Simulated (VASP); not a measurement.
# SnBr2: band edges, masses and strain, part 11 of 11

The runs below take SnBr2 at its given cell and follow the band edges through several levels. The start is a computed cell from the Materials Project.

VASP 6.6.1, plane waves and PAW; the level of theory is named at each step.

So far, least gap on mesh and path (eV): step 3 (bands on a dense mesh) 1.75; step 16 (k-mesh 8×8×4, points per path segment 16, strain along x 0.5 %) 1.74; step 18 (k-mesh 8×8×4, points per path segment 16, strain along y -0.5 %) 1.76; step 22 (k-mesh 8×8×4, points per path segment 16, strain along z -0.5 %) 1.74; step 24 (k-mesh 8×8×4, points per path segment 16, strain along z 0.5 %) 1.76.

### Step 26. Orbitals for bands with HSE06

This step: PBE; plane waves and PAW (Sn_d, Br) (VASP 6.6.1).

The hybrid starts from PBE orbitals, which saves many expensive cycles.

INCAR

```
SYSTEM = SnBr2
PREC = Accurate
ENCUT = 400
EDIFF = 1E-05
NELM = 100
ISMEAR = 0
SIGMA = 0.02
LREAL = .FALSE.
ALGO = Normal
GGA = PE
NBANDS = 20
LORBIT = 11
LWAVE = .TRUE.
LCHARG = .FALSE.
KPAR = 4
```

POSCAR

```
SnBr2
1.0
    4.3298098040      0.0000000000      0.0000000000
   -2.1649049020      3.7497252830      0.0000000000
    0.0000000000      0.0000000000      6.5599050000
Sn Br
1 2
Direct
    0.0000000000      0.0000000000      0.5000000000
    0.6666666670      0.3333333330      0.2505099440
    0.3333333330      0.6666666670      0.7494900560
```

KPOINTS

```
Automatic mesh
0
Gamma
4 4 2
0 0 0
```

PAW data sets: Sn_d and Br (PBE family, release 64).

Run with:

```
$ mpirun -np 4 vasp_std
```

Log:

```text
[banner, memory and clock lines left out]
running    4 mpi-ranks, on    1 nodes
 distrk:  each k-point on    1 cores,    4 groups
 distr:  one band on    1 cores,    1 groups

 POSCAR found type information on POSCAR SnBr
 POSCAR found :  2 types and       3 ions
 LDA part: xc-table for (Slater+PW92), standard interpolation
 POSCAR, INCAR and KPOINTS ok, starting setup
 FFT: planning ... GRIDC
 FFT: planning ... GRID_SOFT
 FFT: planning ... GRID
 WAVECAR not read
 entering main loop
       N       E                     dE             d eps       ncg     rms          rms(c)
DAV:   1     0.210241294973E+03    0.21024E+03   -0.11655E+04   320   0.121E+03
DAV:   2     0.149536488940E+02   -0.19529E+03   -0.18862E+03   356   0.303E+02
DAV:   3    -0.900335226200E+01   -0.23957E+02   -0.23703E+02   408   0.113E+02
DAV:   4    -0.972592719549E+01   -0.72257E+00   -0.72112E+00   360   0.227E+01
DAV:   5    -0.974407528936E+01   -0.18148E-01   -0.18146E-01   396   0.355E+00    0.445E+00
DAV:   6    -0.944430474740E+01    0.29977E+00   -0.74629E-01   416   0.489E+00    0.256E+00
DAV:   7    -0.943750147415E+01    0.68033E-02   -0.20846E-01   400   0.213E+00    0.109E+00
DAV:   8    -0.944181086677E+01   -0.43094E-02   -0.24008E-02   348   0.131E+00    0.135E-01
DAV:   9    -0.944196072728E+01   -0.14986E-03   -0.23992E-03   380   0.358E-01    0.821E-02
DAV:  10    -0.944221510791E+01   -0.25438E-03   -0.39447E-04   360   0.105E-01    0.418E-02
DAV:  11    -0.944228344706E+01   -0.68339E-04   -0.97138E-05   356   0.575E-02    0.613E-03
DAV:  12    -0.944228539847E+01   -0.19514E-05   -0.10102E-05   256   0.190E-02
   1 F= -.94422854E+01 E0= -.94422854E+01  d E =-.168958E-38
 writing wavefunctions
```

The job ended after 5 s (4 MPI ranks of Intel Xeon 6975P-C (Granite Rapids), shared host; peak memory 0.67 GiB; 14 s of CPU time).

From OUTCAR (step 26):

```text
   k-points           NKPTS =      8   k-points in BZ     NKDIM =      8   number of bands    NBANDS=     20

   NELECT =      28.0000    total number of electrons

 E-fermi :   1.4159

 k-point     1 :       0.0000    0.0000    0.0000
  band No.  band energies     occupation
    ...
     10      -0.5031      2.00000
     11      -0.4532      2.00000
     12      -0.4532      2.00000
     13      -0.0315      2.00000
     14       0.2175      2.00000
     15       3.4475      0.00000
     16       4.8990      0.00000
     17       4.8990      0.00000
     18       8.1280      0.00000
     19       9.7033      0.00000
    ...

  Total        0.9833087      0.9833087      0.9384879      0.0000000      0.0000000      0.0000000
  in kB       14.7922638     14.7922638     14.1180089      0.0000000      0.0000000      0.0000000
  external PRESSURE =      14.5675121 kB  Pullay stress =       0.0000000 kB

 POSITION                                       TOTAL-FORCE (eV/Angst)
 -----------------------------------------------------------------------------------
      0.00000      0.00000      3.27995         0.000000      0.000000      0.000000
      2.16490      1.24991      1.64332        -0.000000      0.000000     -0.194353
     -0.00000      2.49982      4.91658         0.000000     -0.000000      0.194353
 -----------------------------------------------------------------------------------
    total drift:                               -0.000000     -0.000000      0.000000

  FREE ENERGIE OF THE ION-ELECTRON SYSTEM (eV)
  ---------------------------------------------------
  free  energy   TOTEN  =        -9.4422853985 eV

  energy  without entropy=       -9.4422853985  energy(sigma->0) =       -9.44228540

[... 6 parts as in an earlier step ...]

[... 10 further parts left out ...]
```

A gap read on the k-mesh alone can miss the band edges.

This step gave:

```
bands                          : 20
irreducible k-points           : 8
free energy (TOTEN)            : -9.442 eV
Fermi energy                   : 1.416 eV
pressure                       : 1.457 GPa
valence top at k               : 0.25, 0.25, 0.5
gap on the k-mesh              : 1.994 eV
least direct gap on the k-mesh : 2.150 eV
```

Force by atom:

```csv
atom,x (eV/Å),y (eV/Å),z (eV/Å),size
Sn1,0.000,0.000,0.000,0.000
Br2,0.000,0.000,-0.194,0.194
Br3,0.000,0.000,0.194,0.194
```

At this level the gap is 1.99 eV on the k-mesh of the self-consistent run, which can miss the band edges.

### Step 27. Bands with HSE06

This step: HSE06; plane waves and PAW (Sn_d, Br) (VASP 6.6.1).

A quarter of screened exact exchange corrects much of the semilocal gap error; its cost forces a coarser mesh.

INCAR

```
SYSTEM = SnBr2
PREC = Accurate
ENCUT = 400
EDIFF = 1E-06
NELM = 100
ISMEAR = 0
SIGMA = 0.02
LREAL = .FALSE.
ALGO = Normal
LHFCALC = .TRUE.
AEXX = 0.25
GGA = PE
HFSCREEN = 0.2
LASPH = .TRUE.
NBANDS = 20
PRECFOCK = Fast
LORBIT = 11
LWAVE = .FALSE.
LCHARG = .FALSE.
KPAR = 4
ISIF = 2
```

POSCAR is that of step 26.

KPOINTS is that of step 26.

KPOINTS_OPT

```
Line mode
8
Line-mode
Reciprocal
  0.00000000   0.00000000   0.00000000 GAMMA
  0.50000000   0.00000000   0.00000000 M

  0.50000000   0.00000000   0.00000000 M
  0.33333333   0.33333333   0.00000000 K

  0.33333333   0.33333333   0.00000000 K
  0.00000000   0.00000000   0.00000000 GAMMA

  0.00000000   0.00000000   0.00000000 GAMMA
  0.00000000   0.00000000   0.50000000 A

  0.00000000   0.00000000   0.50000000 A
  0.50000000   0.00000000   0.50000000 L

  0.50000000   0.00000000   0.50000000 L
  0.33333333   0.33333333   0.50000000 H

  0.33333333   0.33333333   0.50000000 H
  0.00000000   0.00000000   0.50000000 A

  0.50000000   0.00000000   0.50000000 L
  0.50000000   0.00000000   0.00000000 M

  0.33333333   0.33333333   0.00000000 K
  0.33333333   0.33333333   0.50000000 H
```

The run starts from files that an earlier step left in the folder.

Run with:

```
$ mpirun -np 4 vasp_std
```

Log:

```text
[banner, memory and clock lines left out]
running    4 mpi-ranks, on    1 nodes
 distrk:  each k-point on    1 cores,    4 groups
 distr:  one band on    1 cores,    1 groups

 POSCAR found type information on POSCAR SnBr
 POSCAR found :  2 types and       3 ions
 LDA part: xc-table for (Slater+PW92), standard interpolation
 found WAVECAR, reading the header
 POSCAR, INCAR and KPOINTS ok, starting setup
 FFT: planning ... GRIDC
 FFT: planning ... GRID_SOFT
 FFT: planning ... GRID
 reading WAVECAR
 the WAVECAR file was read successfully
 initial charge from wavefunction
 entering main loop
       N       E                     dE             d eps       ncg     rms          rms(c)
DAV:   1    -0.114593913469E+02   -0.11459E+02   -0.53598E-01   360   0.536E+00    0.785E-01
DAV:   2    -0.114620034026E+02   -0.26121E-02   -0.40058E-02   324   0.112E+00    0.565E-01
DAV:   3    -0.114593781618E+02    0.26252E-02   -0.74108E-03   476   0.451E-01    0.357E-01
DAV:   4    -0.114591245111E+02    0.25365E-03   -0.16716E-03   352   0.221E-01    0.223E-01
DAV:   5    -0.114590324706E+02    0.92041E-04   -0.19034E-04   364   0.946E-02    0.134E-01
DAV:   6    -0.114589862792E+02    0.46191E-04   -0.37661E-05   368   0.487E-02    0.748E-02
DAV:   7    -0.114589733972E+02    0.12882E-04   -0.14794E-05   360   0.266E-02    0.416E-02
DAV:   8    -0.114589700168E+02    0.33804E-05   -0.37434E-06   360   0.136E-02    0.239E-02
DAV:   9    -0.114589692298E+02    0.78699E-06   -0.12101E-06   280   0.781E-03
   1 F= -.11458969E+02 E0= -.11458969E+02  d E =-.268592E-34
 Start KPOINTS_OPT (optional k-point list driver)
k-point batch [1-8\72]
       N       E                     dE             ncg
DAV:   1    -0.374070453491E+03   -0.31347E+04      328
DAV:   2    -0.219077654288E+04   -0.18167E+04      372
DAV:   3    -0.244940349831E+04   -0.25863E+03      368
DAV:   4    -0.246126431187E+04   -0.11861E+02      392
DAV:   5    -0.246153271039E+04   -0.26840E+00      368
DAV:   6    -0.246154211790E+04   -0.94075E-02      380
DAV:   7    -0.246154266128E+04   -0.54338E-03      432
DAV:   8    -0.246154267000E+04   -0.87180E-05      368
DAV:   9    -0.246154267025E+04   -0.24834E-06      236
[...]
k-point batch [65-72\72]
       N       E                     dE             ncg
DAV:   1    -0.414635692501E+03   -0.66500E+04      320
DAV:   2    -0.222500492893E+04   -0.18104E+04      348
DAV:   3    -0.248426784526E+04   -0.25926E+03      384
DAV:   4    -0.249665431276E+04   -0.12386E+02      388
DAV:   5    -0.249693280679E+04   -0.27849E+00      396
DAV:   6    -0.249694045365E+04   -0.76469E-02      420
DAV:   7    -0.249694083924E+04   -0.38560E-03      460
DAV:   8    -0.249694084275E+04   -0.35108E-05      384
DAV:   9    -0.249694084280E+04   -0.45001E-07      224
```

Run time: 4 min. Hardware: 4 MPI ranks; peak memory 1.2 GiB.

From OUTCAR (step 27):

```text
   k-points           NKPTS =      8   k-points in BZ     NKDIM =     32   number of bands    NBANDS=     20

   NELECT =      28.0000    total number of electrons

  exchange ACFDT corr.  =         0.00000000  see jH, gK, PRB 81, 115126

 E-fermi :   0.8646

 k-point     1 :       0.0000    0.0000    0.0000
  band No.  band energies     occupation
    ...
     10      -1.3466      2.00000
     11      -1.3098      2.00000
     12      -1.3098      2.00000
     13      -0.8455      2.00000
     14      -0.3402      2.00000
     15       3.6870      0.00000
     16       5.1995      0.00000
     17       5.1995      0.00000
     18       8.4725      0.00000
     19      10.1387      0.00000
    ...

  Total        0.5898055      0.5898055      0.4697397      0.0000000      0.0000000      0.0000000
  in kB        8.8726551      8.8726551      7.0664627      0.0000000      0.0000000      0.0000000
  external PRESSURE =       8.2705909 kB  Pullay stress =       0.0000000 kB

 POSITION                                       TOTAL-FORCE (eV/Angst)
 -----------------------------------------------------------------------------------
      0.00000      0.00000      3.27995        -0.000000      0.000000      0.000000
      2.16490      1.24991      1.64332        -0.000000      0.000000     -0.067906
     -0.00000      2.49982      4.91658         0.000000      0.000000      0.067906
 -----------------------------------------------------------------------------------
    total drift:                               -0.000002     -0.000001      0.000001

  FREE ENERGIE OF THE ION-ELECTRON SYSTEM (eV)
  ---------------------------------------------------
  free  energy   TOTEN  =       -11.4589692298 eV

  energy  without entropy=      -11.4589692298  energy(sigma->0) =      -11.45896923

[... 7 parts as in an earlier step ...]

[... 9 further parts left out ...]
```

The k-mesh is coarse for exact exchange; levels may shift by about 0.1 eV on a finer one.

Numbers from this step:

```yaml
scf_cycles: 9
free_energy_toten: -11.46 eV
fermi_energy: 0.8646 eV
pressure: 0.8271 GPa
least_gap_on_mesh_and_path: 2.617 eV
least_direct_gap_on_mesh_and_path: 2.929 eV
valence_top_at_k: 0.3333, 0.3333, 0.5
```

Electronic bands along the path, in eV, zero at the valence-band top; v1 is the highest filled band, c1 the lowest empty one:

| point | v4 | v3 | v2 | v1 | c1 | c2 | c3 | c4 |
| --- | --- | --- | --- | --- | --- | --- | --- | --- |
| Γ | -2.16 | -2.16 | -1.69 | -1.19 | 2.84 | 4.35 | 4.35 | 7.63 |
| 0.43 of the way | -2.75 | -1.95 | -1.78 | -0.33 | 3.45 | 4.23 | 4.67 | 7.59 |
| M | -3.19 | -2.21 | -1.99 | -0.52 | 3.58 | 4.93 | 5.64 | 6.51 |
| 0.43 of the way | -3.16 | -2.27 | -2.24 | -0.42 | 4.09 | 4.99 | 5.58 | 6.81 |
| K | -3.30 | -2.44 | -2.44 | -0.35 | 5.07 | 5.07 | 5.37 | 7.64 |
| 0.43 of the way | -2.58 | -2.47 | -1.89 | -0.24 | 4.17 | 4.35 | 5.07 | 7.48 |
| Γ | -2.16 | -2.16 | -1.69 | -1.19 | 2.84 | 4.35 | 4.35 | 7.63 |
| 0.43 of the way | -2.16 | -2.10 | -2.10 | -0.72 | 2.76 | 4.30 | 4.30 | 7.88 |
| A | -2.28 | -2.06 | -2.06 | -0.31 | 2.62 | 4.23 | 4.23 | 8.50 |
| 0.43 of the way | -2.46 | -2.36 | -2.08 | -0.34 | 3.50 | 4.61 | 4.68 | 7.61 |
| L | -2.71 | -2.20 | -2.12 | -0.68 | 3.80 | 5.10 | 5.20 | 7.16 |
| 0.43 of the way | -3.04 | -2.06 | -1.96 | -0.37 | 4.08 | 4.86 | 5.14 | 7.57 |
| H | -3.55 | -1.90 | -1.90 | 0.00 | 4.46 | 4.46 | 5.24 | 8.69 |
| 0.57 of the way | -2.54 | -2.22 | -2.12 | -0.29 | 3.73 | 4.49 | 4.89 | 7.60 |
| A | -2.28 | -2.06 | -2.06 | -0.31 | 2.62 | 4.23 | 4.23 | 8.50 |
| jump to L | -2.71 | -2.20 | -2.12 | -0.68 | 3.80 | 5.10 | 5.20 | 7.16 |
| 0.57 of the way | -3.04 | -2.09 | -2.07 | -0.62 | 3.68 | 5.03 | 5.42 | 6.76 |
| M | -3.19 | -2.21 | -1.99 | -0.52 | 3.58 | 4.93 | 5.64 | 6.51 |
| jump to K | -3.30 | -2.44 | -2.44 | -0.35 | 5.07 | 5.07 | 5.37 | 7.64 |
| 0.57 of the way | -3.46 | -2.09 | -2.09 | -0.13 | 4.68 | 4.68 | 5.29 | 8.08 |
| H | -3.55 | -1.90 | -1.90 | 0.00 | 4.46 | 4.46 | 5.24 | 8.69 |

Of the projections kept (Sn, Br), the largest for each band there; the rest of the weight can lie on other orbitals:

```csv
point,v4,v3,v2,v1,c1,c2,c3,c4
Γ,Br 0.97,Br 0.97,Br 0.96,Br 0.63,Sn 0.79,Sn 0.82,Sn 0.82,Br 0.55
M,Br 0.89,Br 0.96,Br 0.97,Br 0.63,Sn 0.68,Sn 0.70,Sn 0.55,Br 0.62
K,Br 0.83,Br 0.98,Br 0.98,Br 0.65,Sn 0.55,Sn 0.55,Sn 0.63,Br 0.77
Γ,Br 0.97,Br 0.97,Br 0.96,Br 0.63,Sn 0.79,Sn 0.82,Sn 0.82,Br 0.55
A,Br 0.92,Br 0.97,Br 0.97,Br 0.68,Sn 0.81,Sn 0.83,Sn 0.83,Br 0.61
L,Br 0.87,Br 0.97,Br 0.96,Br 0.64,Sn 0.57,Sn 0.66,Sn 0.68,Br 0.58
```

Force by atom:

```csv
atom,x (eV/Å),y (eV/Å),z (eV/Å),size
Sn1,0.0000,0.0000,0.0000,0.0000
Br2,0.0000,0.0000,-0.0679,0.0679
Br3,0.0000,0.0000,0.0679,0.0679
```

At this level the gap is 2.62 eV.

### Step 28. Results

* gap, PBEsol: 1.75 eV
* gap with spin-orbit coupling: 1.70 eV
* gap, HSE06 without spin-orbit coupling: 2.62 eV
* electron masses, over edge bands and x, y, z, with spin-orbit coupling: 0.30 to 1.4 electron masses
* hole masses, over edge bands and x, y, z, with spin-orbit coupling: 0.88 to 1.1 electron masses
* mean electronic dielectric constant: 5.02

In this P-3m1 structure, which need not be the stable phase, the PBEsol gap is 1.75 eV and indirect; the smallest direct gap is 2.06 eV. Spin-orbit coupling changes the gap by -0.05 eV. HSE06, on a coarser mesh, gives 2.62 eV, 0.86 eV more. The two step lengths give masses within 2 % of each other, so the edges are near parabolic along x, y and z; other directions were not tested. An edge lies off the Cartesian axes of reciprocal space, where x, y and z need not be principal axes, so masses along them can mix longitudinal and transverse values. Stretching all axes by 0.5 % moves the gap by -9 meV. Where a small direct gap sets a mass, a semilocal functional that makes the gap too small makes the mass too light; phonons, excitons and temperature are left out.

[Lines on the potential files, build, host, timing and source positions are cut from VASP's logs without a mark.]

[Logs are printed without paths, hosts, clocks, repeated set-up lines and the standing remarks that a program may print on its own settings, such as how far it seeks lower states.]

[Hosts, paths, dates, database ids (printed as entryN), source tags and the programs' standing remarks are cut or masked in the printed files.]

[In band tables of VASP the shares of atoms and orbitals are scaled to a sum of 1 inside the atoms' spheres.]
